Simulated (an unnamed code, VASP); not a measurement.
# Cross-check of ScAl3C3 between VASP and the unnamed code, part 2 of 2

Aim: how closely do two programs agree when they are given the same cell, functional and k mesh?  The cell is taken from a series of runs on this material, whose earlier steps may have relaxed or scaled it; both programs get it as it stands.

VASP 6.6.1 and the unnamed code.

So far. Step 2 (unnamed code: single point, PBEsol): The run ends at a pressure of -2.48 GPa, with forces up to 0.28 eV/Å.

## (3) VASP: single point, PBEsol

Level of this step: PBEsol; plane waves and PAW (Sc_sv, Al, C) (VASP).

The same cell, functional, mesh and smearing now go to VASP, with its own data sets and cutoff.

Lines of VASP's logs that name or quote its potential files are left out.

Input file INCAR:

```
SYSTEM = ScAl3C3
PREC = Accurate
ENCUT = 520
EDIFF = 1E-06
NELM = 100
ISMEAR = -1
SIGMA = 0.02
LREAL = .FALSE.
ALGO = Normal
GGA = PS
NBANDS = 46
LASPH = .TRUE.
LORBIT = 11
LWAVE = .FALSE.
LCHARG = .FALSE.
KPAR = 4
ISIF = 2
```

Input file POSCAR:

```
ScAl3C3
1.0
    3.3550000000      0.0000000000      0.0000000000
   -1.6775000000      2.9055152297      0.0000000000
    0.0000000000      0.0000000000     16.7760000000
Sc Al C
2 6 6
Direct
    0.0000000000      0.0000000000      0.5000000000
    0.0000000000      0.0000000000      0.0000000000
    0.6666666667      0.3333333333      0.2500000000
    0.3333333333      0.6666666667      0.7500000000
    0.6666666667      0.3333333333      0.8707000000
    0.3333333333      0.6666666667      0.3707000000
    0.6666666667      0.3333333333      0.6293000000
    0.3333333333      0.6666666667      0.1293000000
    0.6666666667      0.3333333333      0.4124000000
    0.3333333333      0.6666666667      0.9124000000
    0.6666666667      0.3333333333      0.0876000000
    0.3333333333      0.6666666667      0.5876000000
    0.6666666667      0.3333333333      0.7500000000
    0.3333333333      0.6666666667      0.2500000000
```

Input file KPOINTS:

```
Automatic mesh
0
Gamma
6 6 1
0 0 0
```

The projector-augmented-wave data sets are Sc_sv, Al and C (PBE family, release 64).

Command:

```console
$ mpirun -np 4 vasp_std
```

Numbers of over 12 decimals in the logs are rounded to 6 here.

The program printed:

```text
[banner, memory and clock lines left out]
running    4 mpi-ranks, on    1 nodes
 distrk:  each k-point on    1 cores,    4 groups
 distr:  one band on    1 cores,    1 groups

 POSCAR found type information on POSCAR ScAlC
 POSCAR found :  3 types and      14 ions
|                                                                             |
|               ----> ADVICE to this user running VASP <----                  |
|                                                                             |
|     You enforced a specific xc type in the INCAR file but a different       |
|     [... a line on the potential file left out ...]
|     I HOPE YOU KNOW WHAT YOU ARE DOING!                                     |
|                                                                             |

 LDA part: xc-table for (Slater+PW92), standard interpolation
 POSCAR, INCAR and KPOINTS ok, starting setup
 FFT: planning ... GRIDC
 FFT: planning ... GRID_SOFT
 FFT: planning ... GRID
 WAVECAR not read
 entering main loop
       N       E                     dE             d eps       ncg     rms          rms(c)
DAV:   1     0.622629731320E+03    0.62263E+03   -0.25824E+04   644   0.131E+03
DAV:   2    -0.133492428304E+02   -0.63598E+03   -0.60622E+03   652   0.417E+02
DAV:   3    -0.112367107167E+03   -0.99018E+02   -0.93442E+02  1106   0.135E+02
DAV:   4    -0.118266997113E+03   -0.58999E+01   -0.58678E+01  1064   0.357E+01
DAV:   5    -0.118360593982E+03   -0.93597E-01   -0.93408E-01  1048   0.606E+00    0.227E+01
DAV:   6    -0.100837444491E+03    0.17523E+02   -0.66096E+01   984   0.381E+01    0.751E+00
DAV:   7    -0.100954165500E+03   -0.11672E+00   -0.63491E+00  1016   0.114E+01    0.535E+00
DAV:   8    -0.100797133708E+03    0.15703E+00   -0.38107E-01   968   0.409E+00    0.128E+00
DAV:   9    -0.100788054348E+03    0.90794E-02   -0.52032E-02   976   0.124E+00    0.446E-01
DAV:  10    -0.100784962986E+03    0.30914E-02   -0.12356E-02   920   0.515E-01    0.244E-01
DAV:  11    -0.100785187713E+03   -0.22473E-03   -0.88221E-03  1016   0.547E-01    0.114E-01
DAV:  12    -0.100784930022E+03    0.25769E-03   -0.13588E-03  1048   0.195E-01    0.537E-02
DAV:  13    -0.100784909154E+03    0.20867E-04   -0.41953E-04   960   0.800E-02    0.194E-02
DAV:  14    -0.100784906978E+03    0.21762E-05   -0.30166E-05  1040   0.525E-02    0.708E-03
DAV:  15    -0.100784906222E+03    0.75666E-06   -0.52526E-06   728   0.119E-02
   1 F= -.10078491E+03 E0= -.10078378E+03  d E =-.225600E-02
```

From OUTCAR (step 3):

```text
ion  position               nearest neighbor table
   1  0.000  0.000  0.500-   9 2.43  12 2.43   9 2.43  12 2.43   9 2.43  12 2.43   6 2.91   7 2.91
                             6 2.91   7 2.91   7 2.91   6 2.91
   2  0.000  0.000  0.000-  10 2.43  11 2.43  11 2.43  10 2.43  11 2.43  10 2.43   5 2.91   8 2.91
                             8 2.91   5 2.91   5 2.91   8 2.91
   3  0.667  0.333  0.250-  14 1.94  14 1.94  14 1.94   8 2.80   6 2.80   8 2.80   6 2.80   6 2.80
                             8 2.80
   4  0.333  0.667  0.750-  13 1.94  13 1.94  13 1.94   7 2.80   5 2.80   7 2.80   5 2.80   5 2.80
                             7 2.80
   5  0.667  0.333  0.871-  13 2.02  10 2.06  10 2.06  10 2.06   4 2.80   4 2.80   4 2.80   2 2.91
                             2 2.91   2 2.91
   6  0.333  0.667  0.371-  14 2.02   9 2.06   9 2.06   9 2.06   3 2.80   3 2.80   3 2.80   1 2.91
                             1 2.91   1 2.91
   7  0.667  0.333  0.629-  13 2.02  12 2.06  12 2.06  12 2.06   4 2.80   4 2.80   4 2.80   1 2.91
                             1 2.91   1 2.91
   8  0.333  0.667  0.129-  14 2.02  11 2.06  11 2.06  11 2.06   3 2.80   3 2.80   3 2.80   2 2.91
                             2 2.91   2 2.91
   9  0.667  0.333  0.412-   6 2.06   6 2.06   6 2.06   1 2.43   1 2.43   1 2.43
  10  0.333  0.667  0.912-   5 2.06   5 2.06   5 2.06   2 2.43   2 2.43   2 2.43
  11  0.667  0.333  0.088-   8 2.06   8 2.06   8 2.06   2 2.43   2 2.43   2 2.43
  12  0.333  0.667  0.588-   7 2.06   7 2.06   7 2.06   1 2.43   1 2.43   1 2.43
  13  0.667  0.333  0.750-   4 1.94   4 1.94   4 1.94   7 2.02   5 2.02
  14  0.333  0.667  0.250-   3 1.94   3 1.94   3 1.94   8 2.02   6 2.02

  LATTYP: Found a hexagonal cell.
 ALAT       =     3.3550000000
 C/A-ratio  =     5.0002980626

 Subroutine GETGRP returns: Found 24 space group operations
 (whereof 12 operations were pure point group operations)

The static configuration has the point symmetry D_3d.
 The point group associated with its full space group is D_6h.

 Found      7 irreducible k-points:

   k-points           NKPTS =      7   k-points in BZ     NKDIM =      7   number of bands    NBANDS=     46

   dimension x,y,z NGX =    28 NGY =   28 NGZ =  126
   dimension x,y,z NGXF=    56 NGYF=   56 NGZF=  252

   ENCUT  =  520.0 eV  38.22 Ry    6.18 a.u.   6.24  6.24 31.19*2*pi/ulx,y,z

   NELECT =      64.0000    total number of electrons

 k-points in reciprocal lattice and weights: Automatic mesh
   0.00000000  0.00000000  0.00000000       0.028
   0.16666667  0.00000000  0.00000000       0.167
   0.33333333  0.00000000  0.00000000       0.167
   0.50000000 -0.00000000  0.00000000       0.083
   0.16666667  0.16666667  0.00000000       0.167
   0.33333333  0.16666667  0.00000000       0.333
   0.33333333  0.33333333  0.00000000       0.056

 average (electrostatic) potential at core
       1 -43.0496       2 -43.0496       3 -71.9601       4 -71.9601       5 -71.9851
       6 -71.9851       7 -71.9851       8 -71.9851       9 -46.3449      10 -46.3449
      11 -46.3449      12 -46.3449      13 -46.0594      14 -46.0594

 E-fermi :   7.3202

 k-point     1 :       0.0000    0.0000    0.0000
  band No.  band energies     occupation
    ...
     27       6.0521      2.00000
     28       6.8906      2.00000
     29       6.8906      2.00000
     30       7.0255      2.00000
     31       7.0255      2.00000
     32       7.3879      0.06563
     33       9.0703      0.00000
     34       9.3577      0.00000
     35       9.3577      0.00000
     36       9.3611      0.00000
    ...

 k-point     2 :       0.1667    0.0000    0.0000
  band No.  band energies     occupation
    ...
     28       5.9691      2.00000
     29       6.2309      2.00000
     30       6.2693      2.00000
     31       6.5637      2.00000
     32       6.9188      2.00000
     33       8.7774      0.00000
     34       8.9119      0.00000
     35       9.7066      0.00000
     36       9.9588      0.00000
     37       9.9653      0.00000
    ...

 k-point     3 :       0.3333    0.0000    0.0000
  band No.  band energies     occupation
    ...
     28       5.6533      2.00000
     29       5.6955      2.00000
     30       5.9520      2.00000
     31       6.0694      2.00000
     32       6.1339      2.00000
     33       7.7401      0.00000
     34       8.0249      0.00000
     35       9.7541      0.00000
     36      10.2741      0.00000
     37      10.6898      0.00000
    ...

  Total       -1.7379908     -1.7379908     -3.3432442      0.0000000     -0.0000000      0.0000000
  in kB      -17.0276202    -17.0276202    -32.7547721      0.0000000     -0.0000000      0.0000000
  external PRESSURE =     -22.2700042 kB  Pullay stress =       0.0000000 kB

  energy-cutoff  :      520.00
  volume of cell :      163.53
      direct lattice vectors                 reciprocal lattice vectors
     3.355000000  0.000000000  0.000000000     0.298062593  0.172086518  0.000000000
    -1.677500000  2.905515230  0.000000000     0.000000000  0.344173037  0.000000000
     0.000000000  0.000000000 16.776000000     0.000000000  0.000000000  0.059608965

 POSITION                                       TOTAL-FORCE (eV/Angst)
 -----------------------------------------------------------------------------------
      0.00000      0.00000      8.38800         0.000000     -0.000000     -0.000000
      0.00000      0.00000      0.00000         0.000000     -0.000000     -0.000000
      1.67750      0.96851      4.19400         0.000000      0.000000     -0.000000
     -0.00000      1.93701     12.58200        -0.000000     -0.000000     -0.000000
      1.67750      0.96851     14.60686         0.000000     -0.000000      0.025357
     -0.00000      1.93701      6.21886         0.000000     -0.000000      0.025357
      1.67750      0.96851     10.55714        -0.000000     -0.000000     -0.025357
     -0.00000      1.93701      2.16914         0.000000      0.000000     -0.025357
      1.67750      0.96851      6.91842        -0.000000      0.000000      0.255768
     -0.00000      1.93701     15.30642         0.000000     -0.000000      0.255768
      1.67750      0.96851      1.46958        -0.000000      0.000000     -0.255768
     -0.00000      1.93701      9.85758        -0.000000     -0.000000     -0.255768
      1.67750      0.96851     12.58200         0.000000      0.000000     -0.000000
     -0.00000      1.93701      4.19400         0.000000     -0.000000     -0.000000
 -----------------------------------------------------------------------------------
    total drift:                                0.000000      0.000000      0.000000

  FREE ENERGIE OF THE ION-ELECTRON SYSTEM (eV)
  ---------------------------------------------------
  free  energy   TOTEN  =      -100.7849062216 eV

  energy  without entropy=     -100.7826502247  energy(sigma->0) =     -100.78377822

 total charge
# of ion       s       p       d       tot
------------------------------------------
    1        2.198   6.215   1.094   9.507
    2        2.198   6.215   1.094   9.507
    3        0.397   0.438   0.000   0.836
    4        0.397   0.438   0.000   0.836
    5        0.370   0.437   0.000   0.807
    6        0.370   0.437   0.000   0.807
    7        0.370   0.437   0.000   0.807
    8        0.370   0.437   0.000   0.807
    9        0.836   1.526   0.000   2.362
   10        0.836   1.526   0.000   2.362
   11        0.836   1.526   0.000   2.362
   12        0.836   1.526   0.000   2.362
   13        0.840   1.680   0.000   2.520
   14        0.840   1.680   0.000   2.520
--------------------------------------------------
tot         11.698  24.519   2.189  38.405

[... 3 further parts left out ...]
```

The run ends at a pressure of -2.23 GPa, with forces up to 0.26 eV/Å.

## (4) Differences

Known differences besides the PAW data sets themselves: the cutoff is 420 eV in the unnamed code and 520 eV in VASP; the unnamed code makes its cores anew for this functional, VASP keeps those of its PBE data sets. Total energies have different zeros and are not compared.

Both answers:

| quantity | unnamed code | VASP | difference |
| --- | --- | --- | --- |
| pressure (GPa) | -2.48 | -2.23 | -0.25 |

Forces on 10 of the 14 atoms, picked by the larger force of the two programs (eV/Å; atoms numbered as in POSCAR):

| atom | unnamed code x, y, z | VASP x, y, z |
| --- | --- | --- |
| Al3 | 0.000, 0.000, 0.000 | 0.000, 0.000, 0.000 |
| Al4 | 0.000, 0.000, 0.000 | 0.000, 0.000, 0.000 |
| Al5 | 0.000, 0.000, 0.034 | 0.000, 0.000, 0.025 |
| Al6 | 0.000, 0.000, 0.034 | 0.000, 0.000, 0.025 |
| Al7 | 0.000, 0.000, -0.034 | 0.000, 0.000, -0.025 |
| Al8 | 0.000, 0.000, -0.034 | 0.000, 0.000, -0.025 |
| C9 | 0.000, 0.000, 0.283 | 0.000, 0.000, 0.256 |
| C10 | 0.000, 0.000, 0.283 | 0.000, 0.000, 0.256 |
| C11 | 0.000, 0.000, -0.283 | 0.000, 0.000, -0.256 |
| C12 | 0.000, 0.000, -0.283 | 0.000, 0.000, -0.256 |

The forces differ by 8.8 meV/Å r.m.s., which is 11.1 % of the r.m.s. force of 0.08 eV/Å (both taken over all components).

## (5) Outcome

```yaml
r_m_s_force_difference_single_point_pbesol: 8.8 meV/Å
```

**Reading.** The r.m.s. force difference is 8.8 meV/Å (single point, PBEsol), within the 12 meV/Å picked in this series as the mark of a large difference. Differences of this kind measure data sets and numerical settings, not the functional's error against experiment.

[Lines on the potential files, build, host, timing and source positions are cut from VASP's logs without a mark.]

[Logs are printed without paths, hosts, clocks, repeated set-up lines and the standing remarks that a program may print on its own settings, such as how far it seeks lower states.]

[Hosts, paths, dates, database ids (printed as entryN), source tags and the programs' standing remarks are cut or masked in the printed files.]
